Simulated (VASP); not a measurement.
# BiO (R3m) in VASP: settings compared, part 2 of 2

VASP 6.6.1. Earlier steps stand in the parts before.

### Step 3. Equation of state, PBEsol, 20.04 Å³/atom (a relaxed cell with its volume scaled by 0.96)

INCAR reads:

```
PREC     = Accurate       # precision mode
ENCUT    = 520            # plane-wave cutoff, eV
EDIFF    = 1E-6           # SCF threshold, eV
ISMEAR   = -1             # smearing method
SIGMA    = 0.05           # smearing width, eV
LREAL    = F              # projectors in reciprocal space
LASPH    = T              # aspherical terms in the spheres
NELM     = 80             # most SCF steps
ALGO     = Normal         # electronic algorithm
ISIF     = 2              # what is computed and relaxed
LWAVE    = F              # write WAVECAR
LCHARG   = F              # write CHGCAR
GGA      = PS             # functional
```

KPOINTS reads:

```
Automatic mesh
0
Gamma
  8 8 8
```

POSCAR reads:

```
BiO                                     
1.0
    1.9521702212      1.1270860027      3.0366839201
   -1.9521702212      1.1270860027      3.0366839201
    0.0000000000     -2.2541720055      3.0366839201
  Bi              O             
     1     1
Direct
     0.0076285595915766    0.0076285595915766    0.0076285595915766
     0.2673714404084220    0.2673714404084220    0.2673714404084220
```

Potentials or basis: VASP PAW PBE potentials, release 64 (Bi_d, O).

The run is started by

```console
cat potpaw_PBE.64/Bi_d/POTCAR potpaw_PBE.64/O/POTCAR > POTCAR
mpirun -np 1 vasp_std > vasp.out
```

OUTCAR:

```text
PREC = Accurate
   ENCUT = 520
   EDIFF = 1E-6
   ISMEAR = -1
   LREAL = F
   LASPH = T
   NELM = 80
   ISIF = 2
   GGA = PS

 ion  position               nearest neighbor table
   1  0.008  0.008  0.008-   2 2.35   2 2.35   2 2.35   2 2.37
   2  0.267  0.267  0.267-   1 2.35   1 2.35   1 2.35   1 2.37

  LATTYP: Found a trigonal (rhomboedric) cell.
 ALAT       =     3.7818964371
 COS(alpha) =     0.4670995353

  Lattice vectors:

 A1 = (   1.9521702212,   1.1270860027,   3.0366839201)
 A2 = (  -1.9521702212,   1.1270860027,   3.0366839201)
 A3 = (   0.0000000000,  -2.2541720055,   3.0366839201)

Analysis of symmetry for initial positions (statically):
=====================================================================
 Subroutine PRICEL returns:
 Original cell was already a primitive cell.

 Routine SETGRP: Setting up the symmetry group for a
 trigonal (rhombohedral) supercell.

 Subroutine GETGRP returns: Found  6 space group operations
 (whereof  6 operations were pure point group operations)
 out of a pool of 12 trial point group operations.

[... 175 lines left out ...]
      5     -16.3329      2.00000
      6     -12.7580      2.00000
      7      -2.8410      2.00000
      8       2.7326      2.00000
      9       2.7326      2.00000
     10       2.9689      2.00000
     11       9.6688      0.00000
     12       9.6688      0.00000
     13      10.1207      0.00000
     14      13.0678      0.00000
[... 377 lines left out ...]
      1     -16.4711      2.00000
      2     -16.3711      2.00000
      3     -16.3633      2.00000
      4     -16.3352      2.00000
      5     -16.3100      2.00000
      6     -12.1419      2.00000
      7      -3.7390      2.00000
      8       1.8065      2.00000
      9       2.3890      2.00000
     10       3.3585      2.00000
     11       7.5489      0.18207
     12       9.6360      0.00000
     13      10.2776      0.00000
     14      15.3734      0.00000

 [... further k-points ...]

------------------------ aborting loop because EDIFF is reached ----------------------------------------

  FORCE on cell =-STRESS in cart. coord.  units (eV):
  Direction    XX          YY          ZZ          XY          YZ          ZX
  --------------------------------------------------------------------------------------
  -------------------------------------------------------------------------------------
  Total        0.9957226      0.9957226      0.9139032      0.0000000     -0.0000000      0.0000000
  in kB       39.7945300     39.7945300     36.5245775      0.0000000     -0.0000000      0.0000000
  external PRESSURE =      38.7045458 kB  Pullay stress =       0.0000000 kB

 VOLUME and BASIS-vectors are now :
 -----------------------------------------------------------------------------
  energy-cutoff  :      520.00
  volume of cell :       40.09
      direct lattice vectors                 reciprocal lattice vectors
     1.952170221  1.127086003  3.036683920     0.256125206  0.147873957  0.109768860
    -1.952170221  1.127086003  3.036683920    -0.256125206  0.147873957  0.109768860
     0.000000000 -2.254172006  3.036683920     0.000000000 -0.295747913  0.109768860

 POSITION                                       TOTAL-FORCE (eV/Angst)
 -----------------------------------------------------------------------------------
      0.00000     -0.00000      0.06950         0.000000      0.000000     -0.031430
      0.00000     -0.00000      2.43577         0.000000     -0.000000      0.031430
 -----------------------------------------------------------------------------------
    total drift:                               -0.000000      0.000000      0.000296

  FREE ENERGIE OF THE ION-ELECTRON SYSTEM (eV)
  ---------------------------------------------------
  free  energy   TOTEN  =       -10.5821673044 eV

  energy  without entropy=      -10.5711453539  energy(sigma->0) =      -10.57665633
```

stdout:

```text
POSCAR found type information on POSCAR BiO
 POSCAR found :  2 types and       2 ions
 scaLAPACK will be used
 -----------------------------------------------------------------------------
|                                                                             |
|                                                                             |
|     You enforced a specific xc type in the INCAR file but a different       |
|     I HOPE YOU KNOW WHAT YOU ARE DOING!                                     |
|                                                                             |
 -----------------------------------------------------------------------------

 LDA part: xc-table for (Slater+PW92), standard interpolation
 POSCAR, INCAR and KPOINTS ok, starting setup
 FFT: planning ... GRIDC
 FFT: planning ... GRID_SOFT
 FFT: planning ... GRID
 WAVECAR not read
 entering main loop
```

Run time: 20 s. Hardware: 1 thread of AMD EPYC 9R45 (Zen 5), shared host; peak memory 0.15 GiB.

Results:

```
Free energy            : -10.5822 eV
Pressure               : 3.9 GPa
Largest force          : 0.031 eV/Å
Band gap on the k mesh : none (metal or under the smearing width)
```

Caveat: the PAW data sets were made with another functional, which shifts forces and pressure a little; spin-orbit coupling is left out, which moves the levels of the heavy elements; an odd number of electrons without spin polarisation forces a metal; a magnetic or distorted state may lie lower.

### Step 4. Equation of state, PBEsol, 20.46 Å³/atom (a relaxed cell with its volume scaled by 0.98)

INCAR is that of step 3.

KPOINTS is that of step 3.

POSCAR reads:

```
BiO                                     
1.0
    1.9656338896      1.1348592553      3.0576272296
   -1.9656338896      1.1348592553      3.0576272296
    0.0000000000     -2.2697185106      3.0576272296
  Bi              O             
     1     1
Direct
     0.0076285595915766    0.0076285595915766    0.0076285595915766
     0.2673714404084220    0.2673714404084220    0.2673714404084220
```

The run is started by

```console
cat potpaw_PBE.64/Bi_d/POTCAR potpaw_PBE.64/O/POTCAR > POTCAR
mpirun -np 1 vasp_std > vasp.out
```

Run time: 20 s. Hardware: 1 thread of AMD EPYC 9R45 (Zen 5), shared host; peak memory 0.15 GiB.

The run converged. Its results:

- Free energy: -10.5977 eV
- Pressure: 1.8 GPa
- Largest force: 0.016 eV/Å
- Band gap on the k mesh: none (metal or under the smearing width)

Caveat: the PAW data sets were made with another functional, which shifts forces and pressure a little; spin-orbit coupling is left out, which moves the levels of the heavy elements; an odd number of electrons without spin polarisation forces a metal; a magnetic or distorted state may lie lower.

### Step 5. Equation of state, PBEsol, 20.88 Å³/atom

INCAR is that of step 4.

KPOINTS is that of step 4.

POSCAR reads:

```
BiO                                     
1.0
    1.9789156025      1.1425274558      3.0782874998
   -1.9789156025      1.1425274558      3.0782874998
    0.0000000000     -2.2850549117      3.0782874998
  Bi              O             
     1     1
Direct
     0.0076285595915766    0.0076285595915766    0.0076285595915766
     0.2673714404084220    0.2673714404084220    0.2673714404084220
```

The run is started by

```console
cat potpaw_PBE.64/Bi_d/POTCAR potpaw_PBE.64/O/POTCAR > POTCAR
mpirun -np 1 vasp_std > vasp.out
```

It took 22 s on 1 thread of AMD EPYC 9R45 (Zen 5), shared host; peak memory 0.16 GiB.

The run converged. Its results:

| Item | Value |
| --- | --- |
| Free energy | -10.6030 eV |
| Pressure | 0.0 GPa |
| Largest force | 0.003 eV/Å |
| Band gap on the k mesh | none (metal or under the smearing width) |

Caveat: the PAW data sets were made with another functional, which shifts forces and pressure a little; spin-orbit coupling is left out, which moves the levels of the heavy elements; an odd number of electrons without spin polarisation forces a metal; a magnetic or distorted state may lie lower.

### Step 6. Equation of state, PBEsol, 21.30 Å³/atom (a relaxed cell with its volume scaled by 1.02)

INCAR is that of step 5.

KPOINTS is that of step 5.

POSCAR reads:

```
BiO                                     
1.0
    1.9920213858      1.1500940833      3.0986741038
   -1.9920213858      1.1500940833      3.0986741038
    0.0000000000     -2.3001881667      3.0986741038
  Bi              O             
     1     1
Direct
     0.0076285595915766    0.0076285595915766    0.0076285595915766
     0.2673714404084220    0.2673714404084220    0.2673714404084220
```

Potentials or basis: VASP PAW PBE potentials, release 64 (Bi_d, O).

The run is started by

```console
cat potpaw_PBE.64/Bi_d/POTCAR potpaw_PBE.64/O/POTCAR > POTCAR
mpirun -np 1 vasp_std > vasp.out
```

It took 21 s on 1 thread of AMD EPYC 9R45 (Zen 5), shared host; peak memory 0.16 GiB.

Results (log left out):

```yaml
Free_energy: -10.5992 eV
Pressure: -1.7 GPa
Largest_force: 0.010 eV/Å
Band_gap_on_the_k_mesh: none (metal or under the smearing width)
```

Caveat: the PAW data sets were made with another functional, which shifts forces and pressure a little; spin-orbit coupling is left out, which moves the levels of the heavy elements; an odd number of electrons without spin polarisation forces a metal; a magnetic or distorted state may lie lower.

### Step 7. Equation of state, PBEsol, 21.71 Å³/atom (a relaxed cell with its volume scaled by 1.04)

INCAR is that of step 6.

KPOINTS is that of step 6.

POSCAR reads:

```
BiO                                     
1.0
    2.0049569521      1.1575624360      3.1187959281
   -2.0049569521      1.1575624360      3.1187959281
    0.0000000000     -2.3151248720      3.1187959281
  Bi              O             
     1     1
Direct
     0.0076285595915766    0.0076285595915766    0.0076285595915766
     0.2673714404084220    0.2673714404084220    0.2673714404084220
```

The run is started by

```console
cat potpaw_PBE.64/Bi_d/POTCAR potpaw_PBE.64/O/POTCAR > POTCAR
mpirun -np 1 vasp_std > vasp.out
```

Wall time 20 s (1 thread of AMD EPYC 9R45 (Zen 5), shared host); peak memory 0.16 GiB.

The run converged. Its results:

```
Free energy            : -10.5871 eV
Pressure               : -3.2 GPa
Largest force          : 0.022 eV/Å
Band gap on the k mesh : none (metal or under the smearing width)
```

Caveat: the PAW data sets were made with another functional, which shifts forces and pressure a little; spin-orbit coupling is left out, which moves the levels of the heavy elements; an odd number of electrons without spin polarisation forces a metal; a magnetic or distorted state may lie lower.

### Step 8. Equation of state, PBEsol

This run uses another cell than the first one, of 20.88 Å³/atom, 0.965 times its volume.

Potentials or basis: VASP PAW PBE potentials, release 64 (Bi_d, O).

This step only gathers the single runs of the series.

Results:

- Equilibrium volume: 20.91 Å³/atom
- Bulk modulus at fixed shape and positions: 87 GPa
- Pressure derivative of the bulk modulus: 4.5 (rough: it moves with the points fitted)

Energy against volume, from the lowest point:
| volume (Å³/atom) | energy (meV/atom) |
| --- | --- |
| 20.045 | 10.42 |
| 20.462 | 2.64 |
| 20.880 | 0.00 |
| 21.297 | 1.91 |
| 21.715 | 7.95 |

Caveat: the cell was scaled at fixed shape and fractional positions, which overstates the stiffness of a crystal with free parameters, most of all of layers and chains; the PAW data sets were made with another functional, which shifts forces and pressure a little; spin-orbit coupling is left out, which moves the levels of the heavy elements.

### Step 9. The reference run

An earlier run on the cell as given: functional PBEsol; potentials or basis VASP PAW PBE potentials, release 64 (Bi_d, O); cutoff 520 eV; k mesh 8 × 8 × 8; occupations fermi-dirac, width 0.05 eV; no spin polarisation.

* Pressure: -2.9 GPa
* Largest force: 0.036 eV/Å
* Band gap on the k mesh: none (metal or under the smearing width)
